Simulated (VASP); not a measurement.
# LuTl3 (P4/mmm) in VASP: a series of runs, part 2 of 2

VASP 6.6.1.

## Step 4: Single point, PBEsol (zz strain of +1 %)

Input file INCAR:

```
PREC = Accurate
ENCUT = 520
EDIFF = 1E-6
ISMEAR = -1
SIGMA = 0.08
LREAL = False
LASPH = True
NELM = 60
ALGO = Normal
ISIF = 2
LWAVE = False
LCHARG = True
GGA = PS
LELF = True
LVHAR = True
NBANDS = 40
```

Input file KPOINTS:

```
regular mesh
0
Gamma
  7 7 7
```

Input file POSCAR:

```
LuTl3
1.0
    4.6530000000      0.0000000000      0.0000000000
    0.0000000000      4.6530000000      0.0000000000
    0.0000000000      0.0000000000      4.6995300000
Lu Tl
1 3
Direct
    0.0000000000      0.0000000000      0.0000000000
    0.0000000000      0.5000000000      0.5000000000
    0.5000000000      0.0000000000      0.5000000000
    0.5000000000      0.5000000000      0.0000000000
```

Potentials or basis: VASP PAW PBE potentials, release 64 (Lu, Tl_d).

Run with:

```bash
$ cat potpaw_PBE.64/Lu/POTCAR potpaw_PBE.64/Tl_d/POTCAR > POTCAR
$ mpirun -np 1 vasp_std > vasp.out
```

OUTCAR:

```text
PREC = Accurate
   ENCUT = 520
   EDIFF = 1E-6
   ISMEAR = -1
   LREAL = False
   LASPH = True
   NELM = 60
   ISIF = 2
   GGA = PS

 ion  position               nearest neighbor table
   1  0.000  0.000  0.000-   4 3.29   4 3.29   4 3.29   4 3.29   3 3.31   2 3.31   3 3.31   2 3.31
                             3 3.31   2 3.31   3 3.31   2 3.31
   2  0.000  0.500  0.500-   3 3.29   3 3.29   3 3.29   3 3.29   4 3.31   1 3.31   1 3.31   1 3.31
                             4 3.31   4 3.31   4 3.31   1 3.31
   3  0.500  0.000  0.500-   2 3.29   2 3.29   2 3.29   2 3.29   4 3.31   1 3.31   4 3.31   4 3.31
                             1 3.31   4 3.31   1 3.31   1 3.31
   4  0.500  0.500  0.000-   1 3.29   1 3.29   1 3.29   1 3.29   3 3.31   2 3.31   3 3.31   3 3.31
                             3 3.31   2 3.31   2 3.31   2 3.31

  LATTYP: Found a simple tetragonal cell.
 ALAT       =     4.6530000000
 C/A-ratio  =     1.0100000000

  Lattice vectors:

 A1 = (   4.6530000000,   0.0000000000,   0.0000000000)
 A2 = (   0.0000000000,   4.6530000000,   0.0000000000)
 A3 = (   0.0000000000,   0.0000000000,   4.6995300000)

Analysis of symmetry for initial positions (statically):
=====================================================================
 Subroutine PRICEL returns:
 Original cell was already a primitive cell.

 Routine SETGRP: Setting up the symmetry group for a
 simple tetragonal supercell.

 Subroutine GETGRP returns: Found 16 space group operations
 (whereof 16 operations were pure point group operations)
 out of a pool of 16 trial point group operations.

The static configuration has the point symmetry D_4h.

Analysis of symmetry for dynamics (positions and initial velocities):
=====================================================================
 Subroutine PRICEL returns:
 Original cell was already a primitive cell.

 Routine SETGRP: Setting up the symmetry group for a
 simple tetragonal supercell.
[... 126 lines left out ...]
   IALGO  =     38    algorithm
   IMIX   =      4    mixing-type and parameters
     AMIX     =   0.40;   BMIX     =  1.00
     AMIX_MAG =   1.60;   BMIX_MAG =  1.00
  volume/ion in A,a.u.               =      25.44       171.66
  Fermi-wavevector in a.u.,A,eV,Ry     =   1.402689  2.650697 26.769949  1.967536
  Thomas-Fermi vector in A             =   2.525425
   LORBIT       =      0    0 simple, 1 ext, 2 COOP (PROOUT), +10 PAW based schemes
   GGA     = PS    functional components
   LHFCALC =     F    Hartree Fock is set to
   AEXX    =    0.0000 exact exchange contribution
   IVDW    =     0    specifies the selected vdW correction
   LEPSILON=     F    determine dielectric tensor
   LRPA    =     F    only Hartree local field effects (RPA)
 non-spin polarized calculation
  energy-cutoff  :      520.00
  volume of cell :      101.75
 maximum number of plane-waves:      2766
 NGX is ok and might be reduce to    36
   NGX = 17   NGY = 17   NGZ = 17

 number of electron      63.9999984 magnetization

 Free energy of the ion-electron system (eV)
  ---------------------------------------------------
  ext. energy  EPLUGINS =         0.00000000
  ---------------------------------------------------
  free energy    TOTEN  =       -13.63810278 eV

  energy without entropy =      -13.59827464  energy(sigma->0) =      -13.61818871

 E-fermi :   6.5834     XC(G=0): -11.1047

 val. band max:        6.5804483774   @ k =   0.4286   0.0000   0.4286
 cond. band min:       6.5904874389   @ k =   0.4286   0.2857   0.0000
 fundamental gap:      0.0100390615
 Fermi energy:         6.5834085075

 k-point     1 :       0.0000    0.0000    0.0000
  band No.  band energies     occupation
      1     -50.3652      2.00000
      2     -21.0145      2.00000
      3     -21.0088      2.00000
      4     -21.0088      2.00000
      5      -5.5125      2.00000
      6      -5.4689      2.00000
[... 1021 lines left out ...]
     39      11.2312      0.00000
     40      11.7575      0.00000

 [... further k-points ...]

------------------------ aborting loop because EDIFF is reached ----------------------------------------

  FORCE on cell =-STRESS in cart. coord.  units (eV):
  Direction    XX          YY          ZZ          XY          YZ          ZX
  --------------------------------------------------------------------------------------
  -------------------------------------------------------------------------------------
  Total       -0.5400704     -0.5400704     -0.5745477      0.0000000      0.0000000      0.0000000
  in kB       -8.5043357     -8.5043357     -9.0472414      0.0000000      0.0000000      0.0000000
  external PRESSURE =      -8.6853042 kB  Pullay stress =       0.0000000 kB

 VOLUME and BASIS-vectors are now :
 -----------------------------------------------------------------------------
  energy-cutoff  :      520.00
  volume of cell :      101.75
      direct lattice vectors                 reciprocal lattice vectors
     4.653000000  0.000000000  0.000000000     0.214915109  0.000000000  0.000000000
     0.000000000  4.653000000  0.000000000     0.000000000  0.214915109  0.000000000
     0.000000000  0.000000000  4.699530000     0.000000000  0.000000000  0.212787236

 POSITION                                       TOTAL-FORCE (eV/Angst)
 -----------------------------------------------------------------------------------
      0.00000      0.00000      0.00000         0.000000      0.000000      0.000000
      0.00000      2.32650      2.34977         0.000000      0.000000      0.000000
      2.32650      0.00000      2.34977         0.000000      0.000000      0.000000
      2.32650      2.32650      0.00000         0.000000      0.000000      0.000000
 -----------------------------------------------------------------------------------
    total drift:                                0.000000      0.000000      0.000000

  FREE ENERGIE OF THE ION-ELECTRON SYSTEM (eV)
  ---------------------------------------------------
  free  energy   TOTEN  =       -13.6381027783 eV

  energy  without entropy=      -13.5982746445  energy(sigma->0) =      -13.61818871
```

Wall time 2.2 min (1 thread of Intel Xeon 8259CL, shared host); peak memory 0.3 GiB.

What came out:

| Item | Value |
| --- | --- |
| Free energy | -13.6381 eV |
| Pressure | -0.9 GPa |
| Band gap on the k mesh | zero (bands 32 and 33 overlap by 2.51 eV) |

Levels at points of the mesh, in eV from the Fermi level:
```
           k point  band 28  band 29  band 30  band 31  band 32  band 33  band 34  band 35  band 36  band 37
(0.00, 0.00, 0.00)    -3.93    -3.82    -1.63    -1.53    -1.53     2.34     2.45     2.45     2.49     2.91
```

Caveat: the cell differs from its parent crystal (zz strain of +1 %); the PAW data sets were made with another functional, which shifts forces and pressure a little; spin-orbit coupling is left out, which moves the levels of the heavy elements.

## Step 5: The runs side by side

```tsv
cell	gap on the mesh (eV)	pressure (GPa)
a = 4.653, b = 4.653, c = 4.560 Å, 4 atoms	none	0.8
a = 4.653, b = 4.653, c = 4.606 Å, 4 atoms	none	0.3
a = 4.653, b = 4.653, c = 4.700 Å, 4 atoms	none	-0.9
```

Alike in all rows: task single point; level PBEsol; potentials or basis VASP PAW PBE potentials, release 64 (Lu, Tl_d); no spin polarisation; k mesh 7 × 7 × 7; cutoff (eV) 520; smearing fermi-dirac 0.08 eV.

Caveats: the PAW data sets were made with another functional, which shifts forces and pressure a little; spin-orbit coupling is left out, which moves the levels of the heavy elements.

Absolute energies hang on the potentials; compare differences alone.
